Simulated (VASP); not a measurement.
**Band-edge properties of TlCl (Pm-3m)**

Wanted: where the band edges of TlCl lie, how heavy the carriers are and how strain moves the gap. The start is a cell from a database of measured crystal structures.

Method: LDA; plane waves and PAW (Tl_d, Cl), in the first sound run; inputs show where later runs differ, in VASP 6.6.1.

Report form: the programs' logs are mostly left out.

The database entry behind the starting cell differs from later determinations by our own check (0.1 to 0.3 % short, probably kX units), so it need not match the best structure at ambient conditions.

**1. The structure**

It takes space group Pm-3m (No. 221, cubic). The conventional cell has a = 3.834 Å, b = 3.834 Å, c = 3.834 Å, α = 90.00°, β = 90.00°, γ = 90.00°. Tl has 8 Cl at 3.32 Å nearest. Nearest to Cl lie 8 Tl at 3.32 Å. Farther neighbours and most contacts between anions are not listed.

**2. Relaxation of the atoms**

The cell is kept as given; the atoms are relaxed first, so that no residual force shifts the band edges.

INCAR reads:

```
SYSTEM = TlCl
PREC = Accurate
ENCUT = 400
EDIFF = 1E-06
NELM = 100
ISMEAR = 0
SIGMA = 0.02
LREAL = .FALSE.
ALGO = Normal
GGA = CA
NBANDS = 16
LORBIT = 11
LWAVE = .FALSE.
LCHARG = .FALSE.
KPAR = 4
IBRION = 2
NSW = 40
ISIF = 2
EDIFFG = -0.005
```

POSCAR reads:

```
TlCl
1.0
    3.8340000000      0.0000000000      0.0000000000
    0.0000000000      3.8340000000      0.0000000000
    0.0000000000      0.0000000000      3.8340000000
Tl Cl
1 1
Direct
    0.0000000000      0.0000000000      0.0000000000
    0.5000000000      0.5000000000      0.5000000000
```

KPOINTS reads:

```
Automatic mesh
0
Gamma
8 8 8
0 0 0
```

PAW data sets: Tl_d and Cl (LDA family, release 64).

On the command line:

```sh
mpirun -np 4 vasp_std
```

The job ended after 2.8 s (4 MPI ranks of Intel Xeon 6975P-C (Granite Rapids), shared host; peak memory 0.56 GiB).

The gap is read on the k-mesh alone, so it is an upper bound where the band edges lie off the mesh. The run keeps the 48 symmetry operations of its start, so it cannot find a distortion of lower symmetry.

The forces vanish from the start, and no atom moves.

This step gave:

- SCF cycles: 12
- electrons: 20
- bands: 16
- irreducible k-points: 35
- symmetry operations: 48
- free energy (TOTEN): -6.944 eV
- Fermi energy: 2.573 eV
- pressure: -3.189 GPa
- metallic: no
- valence top at k: 0.5, 0, 0
- conduction bottom at k: 0.5, 0, 0
- least direct gap at k: 0.5, 0, 0
- gap on the k-mesh: 1.842 eV
- least direct gap on the k-mesh: 1.842 eV

**3. Bands on a dense mesh**

A dense even mesh and a path are solved together, since either alone can miss a band edge.

Edit INCAR of step 2 so:

```diff
@@ -10,3 +10,3 @@
 GGA = CA
-NBANDS = 16
+NBANDS = 22
 LORBIT = 11
@@ -15,5 +15,2 @@
 KPAR = 4
-IBRION = 2
-NSW = 40
 ISIF = 2
-EDIFFG = -0.005
```

POSCAR is that of step 2.

KPOINTS reads:

```
Automatic mesh
0
Gamma
10 10 10
0 0 0
```

KPOINTS_OPT reads:

```
Line mode
24
Line-mode
Reciprocal
  0.00000000   0.00000000   0.00000000 GAMMA
  0.00000000   0.50000000   0.00000000 X

  0.00000000   0.50000000   0.00000000 X
  0.50000000   0.50000000   0.00000000 M

  0.50000000   0.50000000   0.00000000 M
  0.00000000   0.00000000   0.00000000 GAMMA

  0.00000000   0.00000000   0.00000000 GAMMA
  0.50000000   0.50000000   0.50000000 R

  0.50000000   0.50000000   0.50000000 R
  0.00000000   0.50000000   0.00000000 X

  0.50000000   0.50000000   0.00000000 M
  0.50000000   0.50000000   0.50000000 R
```

On the command line:

```sh
mpirun -np 4 vasp_std
```

Run time: 11 s. Hardware: 4 MPI ranks; peak memory 0.74 GiB.

Numbers from this step:

* bands: 22
* irreducible k-points: 56
* Fermi energy: 2.593 eV
* pressure: -3.214 GPa
* least gap on mesh and path: 1.842 eV
* least direct gap on mesh and path: 1.842 eV

The electronic bands at the labelled points (eV, zero at the valence-band top; v1 is the highest filled band, c1 the lowest empty one):

```tsv
point	v4	v3	v2	v1	c1	c2	c3	c4
Γ	-4.68	-1.54	-1.54	-1.54	7.61	7.61	7.64	7.64
0.48 of the way	-5.12	-1.34	-1.34	-1.09	4.40	7.05	7.05	7.95
X	-5.57	-1.08	-1.08	0.00	1.84	6.38	6.38	8.57
0.52 of the way	-4.94	-2.33	-1.13	-1.06	3.39	5.22	7.15	9.08
M	-3.48	-3.06	-3.06	-1.04	4.72	4.72	8.19	8.29
0.52 of the way	-5.02	-2.28	-1.21	-0.48	4.00	5.49	7.09	9.10
Γ	-4.68	-1.54	-1.54	-1.54	7.61	7.61	7.64	7.64
0.52 of the way	-4.66	-2.02	-2.02	-0.71	4.49	4.49	5.19	10.54
R	-2.25	-2.04	-2.04	-2.04	2.31	2.31	2.31	12.58
0.52 of the way	-4.51	-2.22	-1.58	-1.24	3.54	3.95	6.30	10.21
X	-5.57	-1.08	-1.08	0.00	1.84	6.38	6.38	8.57
jump to M	-3.48	-3.06	-3.06	-1.04	4.72	4.72	8.19	8.29
0.48 of the way	-3.04	-2.65	-2.65	-1.55	3.56	3.56	4.80	9.83
R	-2.25	-2.04	-2.04	-2.04	2.31	2.31	2.31	12.58
```

Of the projections kept (Tl, Cl), the largest for each band there; the rest of the weight can lie on other orbitals:

```tsv
point	v4	v3	v2	v1	c1	c2	c3	c4
Γ	Tl 0.87	Cl 0.96	Cl 0.96	Cl 0.96	Tl 1.00	Tl 1.00	Tl 0.79	Tl 0.79
X	Tl 0.75	Cl 0.98	Cl 0.98	Cl 0.65	Tl 0.79	Tl 1.00	Tl 1.00	-
M	Tl 1.00	Cl 0.89	Cl 0.89	Cl 1.00	Tl 0.54	Tl 0.54	Tl 0.59	Tl 1.00
Γ	Tl 0.87	Cl 0.96	Cl 0.96	Cl 0.96	Tl 1.00	Tl 1.00	Tl 0.79	Tl 0.79
R	Tl 1.00	Cl 0.94	Cl 0.94	Cl 0.94	Tl 1.00	Tl 1.00	Tl 1.00	Cl 0.69
X	Tl 0.75	Cl 0.98	Cl 0.98	Cl 0.65	Tl 0.79	Tl 1.00	Tl 1.00	-
```

At this level the gap is 1.84 eV. At -3.2 GPa the cell is away from the equilibrium volume of this level: left free, it would shrink.

**4. Effective masses**

Masses follow from the curvature at each edge; two step lengths test the parabola and the numerical noise.

INCAR reads:

```
SYSTEM = TlCl
PREC = Accurate
ENCUT = 400
EDIFF = 1E-08
NELM = 100
ISMEAR = 0
SIGMA = 0.02
LREAL = .FALSE.
ALGO = Normal
GGA = CA
NBANDS = 16
LORBIT = 11
LWAVE = .FALSE.
LCHARG = .FALSE.
KPAR = 4
```

POSCAR is that of step 3.

KPOINTS reads:

```
Automatic mesh
0
Gamma
8 8 8
0 0 0
```

KPOINTS_OPT reads:

```
points round the band edges
26
Reciprocal
  0.5000000000   0.0000000000   0.0000000000 1
  0.5000000000   0.0000000000   0.0000000000 1
  0.4951183996   0.0000000000   0.0000000000 1
  0.5048816004   0.0000000000   0.0000000000 1
  0.5000000000  -0.0048816004   0.0000000000 1
  0.5000000000   0.0048816004   0.0000000000 1
  0.5000000000   0.0000000000  -0.0048816004 1
  0.5000000000   0.0000000000   0.0048816004 1
  0.4816939984   0.0000000000   0.0000000000 1
  0.5183060016   0.0000000000   0.0000000000 1
  0.5000000000  -0.0183060016   0.0000000000 1
  0.5000000000   0.0183060016   0.0000000000 1
  0.5000000000   0.0000000000  -0.0183060016 1
  0.5000000000   0.0000000000   0.0183060016 1
  0.4951183996   0.0000000000   0.0000000000 1
  0.5048816004   0.0000000000   0.0000000000 1
  0.5000000000  -0.0048816004   0.0000000000 1
  0.5000000000   0.0048816004   0.0000000000 1
  0.5000000000   0.0000000000  -0.0048816004 1
  0.5000000000   0.0000000000   0.0048816004 1
  0.4816939984   0.0000000000   0.0000000000 1
  0.5183060016   0.0000000000   0.0000000000 1
  0.5000000000  -0.0183060016   0.0000000000 1
  0.5000000000   0.0183060016   0.0000000000 1
  0.5000000000   0.0000000000  -0.0183060016 1
  0.5000000000   0.0000000000   0.0183060016 1
```

On the command line:

```sh
mpirun -np 4 vasp_std
```

Wall time 4.4 s (4 MPI ranks); peak memory 0.6 GiB.

Numbers from this step:

| Property | Result |
| --- | --- |
| SCF cycles | 14 |
| bands | 16 |
| irreducible k-points | 35 |
| Fermi energy | 2.573 eV |
| pressure | -3.200 GPa |

Central differences; holes have negative curvature. Effective masses along the Cartesian axes:

```tsv
edge	band from the gap	direction	step (Å⁻¹)	mass (electron masses)
VBM	-1	x	0.008	-0.2353
VBM	-1	y	0.008	-0.5746
VBM	-1	z	0.008	-0.5746
VBM	-1	x	0.03	-0.2378
VBM	-1	y	0.03	-0.5746
VBM	-1	z	0.03	-0.5746
CBM	1	x	0.008	0.1539
CBM	1	y	0.008	0.2758
CBM	1	z	0.008	0.2758
CBM	1	x	0.03	0.1551
CBM	1	y	0.03	0.277
CBM	1	z	0.03	0.277
```

The run ends at a pressure of -3.20 GPa.

**5. Bands with spin-orbit coupling**

This step: LDA, spin-orbit coupling; plane waves and PAW (Tl_d, Cl) (VASP 6.6.1).

Spin-orbit coupling can split and shift the band edges, more so for heavy elements, so the bands are solved again with spinors.

INCAR reads:

```
SYSTEM = TlCl
PREC = Accurate
ENCUT = 400
EDIFF = 1E-06
NELM = 100
ISMEAR = 0
SIGMA = 0.02
LREAL = .FALSE.
ALGO = Normal
GGA = CA
LNONCOLLINEAR = .TRUE.
MAGMOM = 0 0 0 0 0 0
NBANDS = 32
GGA_COMPAT = .FALSE.
LASPH = .TRUE.
LSORBIT = .TRUE.
LORBIT = 11
LWAVE = .FALSE.
LCHARG = .FALSE.
KPAR = 4
ISIF = 2
```

POSCAR is that of step 4.

KPOINTS is that of step 4.

KPOINTS_OPT reads:

```
Line mode
16
Line-mode
Reciprocal
  0.00000000   0.00000000   0.00000000 GAMMA
  0.00000000   0.50000000   0.00000000 X

  0.00000000   0.50000000   0.00000000 X
  0.50000000   0.50000000   0.00000000 M

  0.50000000   0.50000000   0.00000000 M
  0.00000000   0.00000000   0.00000000 GAMMA

  0.00000000   0.00000000   0.00000000 GAMMA
  0.50000000   0.50000000   0.50000000 R

  0.50000000   0.50000000   0.50000000 R
  0.00000000   0.50000000   0.00000000 X

  0.50000000   0.50000000   0.00000000 M
  0.50000000   0.50000000   0.50000000 R
```

On the command line:

```sh
mpirun -np 4 vasp_ncl
```

The job ended after 26 s (4 MPI ranks; peak memory 1.1 GiB).

VASP adds spin-orbit coupling inside the spheres on scalar-relativistic partial waves, which describe the 6p1/2 states imperfectly, so such gaps can be off by a tenth of an eV or more.

Numbers from this step:

```yaml
scf_cycles: 13
bands: 32
free_energy_toten: -7.130 eV
fermi_energy: 2.571 eV
pressure: -3.336 GPa
least_gap_on_mesh_and_path: 1.492 eV
least_direct_gap_on_mesh_and_path: 1.723 eV
conduction_bottom_at_k: 0.5, 0.5, 0.5
```

The spin moment in the PAW sphere vanishes on all atoms.

On-site spin-orbit energy by atom:

```tsv
atom	on-site spin-orbit energy (eV)
Tl1	-0.374
Cl2	-0.004
```

Electronic bands along the path, in eV, zero at the valence-band top; v1 is the highest filled band, c1 the lowest empty one:

```tsv
point	v4	v3	v2	v1	c1	c2	c3	c4
Γ	-1.49	-1.49	-1.49	-1.49	6.28	6.28	7.62	7.62
0.47 of the way	-1.30	-1.30	-1.11	-1.11	4.26	4.26	6.57	6.57
X	-1.04	-1.04	0.00	0.00	1.72	1.72	5.84	5.84
0.53 of the way	-1.19	-1.19	-1.06	-1.06	3.26	3.26	5.14	5.14
M	-3.04	-3.04	-1.05	-1.05	4.17	4.17	5.06	5.06
0.53 of the way	-1.23	-1.23	-0.48	-0.48	3.81	3.81	5.49	5.49
Γ	-1.49	-1.49	-1.49	-1.49	6.28	6.28	7.62	7.62
0.53 of the way	-2.00	-2.00	-0.76	-0.76	3.72	3.72	4.79	4.79
R	-2.02	-2.02	-2.02	-2.02	1.49	1.49	2.67	2.67
0.47 of the way	-1.67	-1.67	-1.40	-1.40	3.04	3.04	3.95	3.95
X	-1.04	-1.04	0.00	0.00	1.72	1.72	5.84	5.84
jump to M	-3.04	-3.04	-1.05	-1.05	4.17	4.17	5.06	5.06
0.47 of the way	-2.65	-2.65	-1.54	-1.54	3.01	3.01	3.93	3.93
R	-2.02	-2.02	-2.02	-2.02	1.49	1.49	2.67	2.67
```

Of the projections kept (Tl, Cl), the largest for each band there; the rest of the weight can lie on other orbitals:

```tsv
point	v4	v3	v2	v1	c1	c2	c3	c4
Γ	Cl 0.97	Cl 0.97	Cl 0.97	Cl 0.97	Tl 0.80	Tl 0.80	Tl 1.00	Tl 1.00
X	Cl 0.98	Cl 0.98	Cl 0.65	Cl 0.65	Tl 0.81	Tl 0.81	Tl 0.99	Tl 0.99
M	Cl 0.90	Cl 0.90	Cl 1.00	Cl 1.00	Tl 0.56	Tl 0.56	Tl 0.54	Tl 0.54
Γ	Cl 0.97	Cl 0.97	Cl 0.97	Cl 0.97	Tl 0.80	Tl 0.80	Tl 1.00	Tl 1.00
R	Cl 0.95	Cl 0.94	Cl 0.95	Cl 0.95	Tl 1.00	Tl 1.00	Tl 1.00	Tl 1.00
X	Cl 0.98	Cl 0.98	Cl 0.65	Cl 0.65	Tl 0.81	Tl 0.81	Tl 0.99	Tl 0.99
```

**6. Effective masses with spin-orbit coupling**

The masses are taken again with the coupling, at the edges of the step before.

Edit INCAR of step 5 so:

```diff
@@ -3,3 +3,3 @@
 ENCUT = 400
-EDIFF = 1E-06
+EDIFF = 1E-08
 NELM = 100
@@ -20,2 +20 @@
 KPAR = 4
-ISIF = 2
```

POSCAR is that of step 5.

KPOINTS is that of step 5.

KPOINTS_OPT reads:

```
points round the band edges
26
Reciprocal
  0.5000000000   0.0000000000   0.0000000000 1
  0.5000000000   0.5000000000   0.5000000000 1
  0.4951183996   0.0000000000   0.0000000000 1
  0.5048816004   0.0000000000   0.0000000000 1
  0.5000000000  -0.0048816004   0.0000000000 1
  0.5000000000   0.0048816004   0.0000000000 1
  0.5000000000   0.0000000000  -0.0048816004 1
  0.5000000000   0.0000000000   0.0048816004 1
  0.4816939984   0.0000000000   0.0000000000 1
  0.5183060016   0.0000000000   0.0000000000 1
  0.5000000000  -0.0183060016   0.0000000000 1
  0.5000000000   0.0183060016   0.0000000000 1
  0.5000000000   0.0000000000  -0.0183060016 1
  0.5000000000   0.0000000000   0.0183060016 1
  0.4951183996   0.5000000000   0.5000000000 1
  0.5048816004   0.5000000000   0.5000000000 1
  0.5000000000   0.4951183996   0.5000000000 1
  0.5000000000   0.5048816004   0.5000000000 1
  0.5000000000   0.5000000000   0.4951183996 1
  0.5000000000   0.5000000000   0.5048816004 1
  0.4816939984   0.5000000000   0.5000000000 1
  0.5183060016   0.5000000000   0.5000000000 1
  0.5000000000   0.4816939984   0.5000000000 1
  0.5000000000   0.5183060016   0.5000000000 1
  0.5000000000   0.5000000000   0.4816939984 1
  0.5000000000   0.5000000000   0.5183060016 1
```

On the command line:

```sh
mpirun -np 4 vasp_ncl
```

Elapsed: 17 s, on 4 MPI ranks; peak memory 1.1 GiB.

This step gave:

| Property | Result |
| --- | --- |
| SCF cycles | 15 |
| pressure | -3.337 GPa |

The spin moment in the PAW sphere vanishes on all atoms.

On-site spin-orbit energy by atom:

```tsv
atom	on-site spin-orbit energy (eV)
Tl1	-0.374
Cl2	-0.004
```

Central differences; holes have negative curvature. Effective masses along the Cartesian axes:

```tsv
edge	band from the gap	direction	step (Å⁻¹)	mass (electron masses)
VBM	-1	x	0.008	-0.2282
VBM	-2	x	0.008	-0.2282
VBM	-1	y	0.008	-0.565
VBM	-2	y	0.008	-0.565
VBM	-1	z	0.008	-0.565
VBM	-2	z	0.008	-0.565
VBM	-1	x	0.03	-0.2309
VBM	-2	x	0.03	-0.2309
VBM	-1	y	0.03	-0.565
VBM	-2	y	0.03	-0.565
VBM	-1	z	0.03	-0.565
VBM	-2	z	0.03	-0.565
CBM	1	x	0.008	0.3126
CBM	2	x	0.008	0.3126
CBM	1	y	0.008	0.3126
CBM	2	y	0.008	0.3126
CBM	1	z	0.008	0.3126
CBM	2	z	0.008	0.3126
CBM	1	x	0.03	0.3135
CBM	2	x	0.03	0.3135
CBM	1	y	0.03	0.3135
CBM	2	y	0.03	0.3135
CBM	1	z	0.03	0.3135
CBM	2	z	0.03	0.3135
```

**7. Dielectric tensor, Born charges and zone-centre modes**

This step: LDA; plane waves and PAW (Tl_d, Cl) (VASP 6.6.1).

Perturbation theory gives the screening, the Born charges and the zone-centre modes; it wants a tight threshold.

INCAR reads:

```
SYSTEM = TlCl
PREC = Accurate
ENCUT = 400
EDIFF = 1E-08
NELM = 100
ISMEAR = 0
SIGMA = 0.02
LREAL = .FALSE.
ALGO = Normal
GGA = CA
NBANDS = 16
LORBIT = 11
LWAVE = .FALSE.
LCHARG = .FALSE.
KPAR = 4
IBRION = 8
LEPSILON = .TRUE.
```

POSCAR is that of step 6.

KPOINTS reads:

```
Automatic mesh
0
Gamma
10 10 10
0 0 0
```

On the command line:

```sh
mpirun -np 4 vasp_std
```

It took 71 s on 4 MPI ranks; peak memory 1.3 GiB.

Energies printed during the response cycles are not total energies of the cell. The dielectric response converges more slowly with the mesh than energies do, so tensor and charges may still move on a finer one. With imaginary modes the cell is no minimum, so the ionic parts of its dielectric, piezoelectric and elastic tensors have no meaning.

This step gave:

```yaml
bands: 16
irreducible_k_points: 56
pressure_of_the_cell: -3.201 GPa
largest_force_of_the_cell: 0 eV/Å
fermi_energy: 2.567 eV
conduction_bottom_at_k: 0.5, 0, 0
```

Electronic dielectric tensor with local fields:

```
5.64 0.00 0.00
0.00 5.64 0.00
0.00 0.00 5.64
```

Ionic part of the static dielectric tensor:

```
118.3   0.0   0.0
  0.0 118.3   0.0
  0.0   0.0 118.3
```

Born effective charge (e), principal values of the symmetric part by kind of site:

```tsv
atom	atoms with these values	low	middle	high	mean
Tl1	1	2.06	2.06	2.06	2.06
Cl2	1	-2.06	-2.06	-2.06	-2.06
```

In full for Tl1:

```
2.06 0.00 0.00
0.00 2.06 0.00
0.00 0.00 2.06
```

Transverse limit, no LO-TO splitting. Modes at Γ, with each element's share of the kinetic energy (negative means imaginary):

```tsv
mode	frequency (cm⁻¹)	symmetry	IR	Tl %	Cl %
1	-30.1	T1u	0.14	20	80
2	-30.1	T1u	0.14	20	80
3	-30.1	T1u	0.14	20	80
4	2.0	acoustic	5.9e-4	80	20
5	2.0	acoustic	5.9e-4	80	20
6	2.0	acoustic	5.9e-4	80	20
```

Displacements in mode 1 (-30.1 cm⁻¹), the largest set to 1:
```
Tl1  0.02  0.21  0.00
Cl2 -0.09 -1.00  0.01
```

**8. Bands on the mesh of the strain series**

The unstrained gap is taken on the mesh of the strained cells, so that mesh errors cancel.

INCAR reads:

```
SYSTEM = TlCl
PREC = Accurate
ENCUT = 400
EDIFF = 1E-06
NELM = 100
ISMEAR = 0
SIGMA = 0.02
LREAL = .FALSE.
ALGO = Normal
GGA = CA
NBANDS = 22
LORBIT = 11
LWAVE = .FALSE.
LCHARG = .FALSE.
KPAR = 4
ISIF = 2
```

POSCAR is that of step 7.

KPOINTS reads:

```
Automatic mesh
0
Gamma
8 8 8
0 0 0
```

KPOINTS_OPT reads:

```
Line mode
16
Line-mode
Reciprocal
  0.00000000   0.00000000   0.00000000 GAMMA
  0.00000000   0.50000000   0.00000000 X

  0.00000000   0.50000000   0.00000000 X
  0.50000000   0.50000000   0.00000000 M

  0.50000000   0.50000000   0.00000000 M
  0.00000000   0.00000000   0.00000000 GAMMA

  0.00000000   0.00000000   0.00000000 GAMMA
  0.50000000   0.50000000   0.50000000 R

  0.50000000   0.50000000   0.50000000 R
  0.00000000   0.50000000   0.00000000 X

  0.50000000   0.50000000   0.00000000 M
  0.50000000   0.50000000   0.50000000 R
```

On the command line:

```sh
mpirun -np 4 vasp_std
```

Run time: 8 s. Hardware: 4 MPI ranks; peak memory 0.64 GiB.

Numbers from this step:

* SCF cycles: 12
* bands: 22
* irreducible k-points: 35
* free energy (TOTEN): -6.944 eV
* Fermi energy: 2.600 eV
* pressure: -3.212 GPa
* least gap on mesh and path: 1.842 eV
* least direct gap on mesh and path: 1.842 eV

The electronic bands at the labelled points (eV, zero at the valence-band top; v1 is the highest filled band, c1 the lowest empty one):

```tsv
point	v4	v3	v2	v1	c1	c2	c3	c4
Γ	-4.68	-1.54	-1.54	-1.54	7.61	7.61	7.64	7.64
0.47 of the way	-5.10	-1.34	-1.34	-1.12	4.49	7.07	7.07	7.93
X	-5.57	-1.08	-1.08	0.00	1.84	6.38	6.38	8.57
0.53 of the way	-4.91	-2.36	-1.18	-1.06	3.44	5.20	7.18	9.08
M	-3.48	-3.06	-3.06	-1.04	4.72	4.72	8.19	8.29
0.53 of the way	-5.02	-2.26	-1.22	-0.48	4.06	5.52	7.09	9.06
Γ	-4.68	-1.54	-1.54	-1.54	7.61	7.61	7.64	7.64
0.53 of the way	-4.62	-2.03	-2.03	-0.76	4.41	4.41	5.21	10.59
R	-2.25	-2.04	-2.04	-2.04	2.31	2.31	2.31	12.58
0.47 of the way	-4.26	-2.28	-1.66	-1.41	3.55	3.64	5.85	10.32
X	-5.57	-1.08	-1.08	0.00	1.84	6.38	6.38	8.57
jump to M	-3.48	-3.06	-3.06	-1.04	4.72	4.72	8.19	8.29
0.47 of the way	-3.06	-2.67	-2.67	-1.53	3.60	3.60	4.89	9.76
R	-2.25	-2.04	-2.04	-2.04	2.31	2.31	2.31	12.58
```

Of the projections kept (Tl, Cl), the largest for each band there; the rest of the weight can lie on other orbitals:

```tsv
point	v4	v3	v2	v1	c1	c2	c3	c4
Γ	Tl 0.87	Cl 0.96	Cl 0.96	Cl 0.96	Tl 1.00	Tl 1.00	Tl 0.80	Tl 0.79
X	Tl 0.75	Cl 0.98	Cl 0.98	Cl 0.65	Tl 0.79	Tl 1.00	Tl 1.00	-
M	Tl 1.00	Cl 0.89	Cl 0.89	Cl 1.00	Tl 0.54	Tl 0.54	Tl 0.59	Tl 1.00
Γ	Tl 0.87	Cl 0.96	Cl 0.96	Cl 0.96	Tl 1.00	Tl 1.00	Tl 0.79	Tl 0.79
R	Tl 1.00	Cl 0.94	Cl 0.94	Cl 0.94	Tl 1.00	Tl 1.00	Tl 1.00	Cl 0.69
X	Tl 0.75	Cl 0.98	Cl 0.98	Cl 0.65	Tl 0.79	Tl 1.00	Tl 1.00	-
```

The path shows a direct gap of 1.84 eV (valence top at X, conduction bottom at X).

**9. Strained cell, atoms relaxed, strain hydrostatic -0.5 %**

Strain can move atoms inside the cell where symmetry leaves them free, so a relaxation comes before the gap is read.

Edit INCAR of step 8 so:

```diff
@@ -10,3 +10,3 @@
 GGA = CA
-NBANDS = 22
+NBANDS = 16
 LORBIT = 11
@@ -15,2 +15,5 @@
 KPAR = 4
+IBRION = 2
+NSW = 30
 ISIF = 2
+EDIFFG = -0.003
```

POSCAR reads:

```
TlCl
1.0
    3.8148300000      0.0000000000      0.0000000000
    0.0000000000      3.8148300000      0.0000000000
    0.0000000000      0.0000000000      3.8148300000
Tl Cl
1 1
Direct
    0.0000000000      0.0000000000      0.0000000000
    0.5000000000      0.5000000000      0.5000000000
```

KPOINTS is that of step 8.

On the command line:

```sh
mpirun -np 4 vasp_std
```

Wall time 3 s (4 MPI ranks); peak memory 0.54 GiB; 8.8 s of CPU time.

The forces vanish from the start, and no atom moves.

Numbers from this step:

```
bands                          : 16
free energy (TOTEN)            : -6.959 eV
Fermi energy                   : 2.756 eV
pressure                       : -2.869 GPa
gap on the k-mesh              : 1.805 eV
least direct gap on the k-mesh : 1.805 eV
```

(Part 1 of 2 ends here.)

[Lines on the potential files, build, host, timing and source positions are cut from VASP's logs without a mark.]

[Logs are printed without paths, hosts, clocks, repeated set-up lines and the standing remarks that a program may print on its own settings, such as how far it seeks lower states.]

[Hosts, paths, dates, database ids (printed as entryN), source tags and the programs' standing remarks are cut or masked in the printed files.]

[In band tables of VASP the shares of atoms and orbitals are scaled to a sum of 1 inside the atoms' spheres.]

[Gaps and slopes under strain along one axis are those of the sampled path and mesh points; where strain splits equal valleys, another of them can be the edge.]
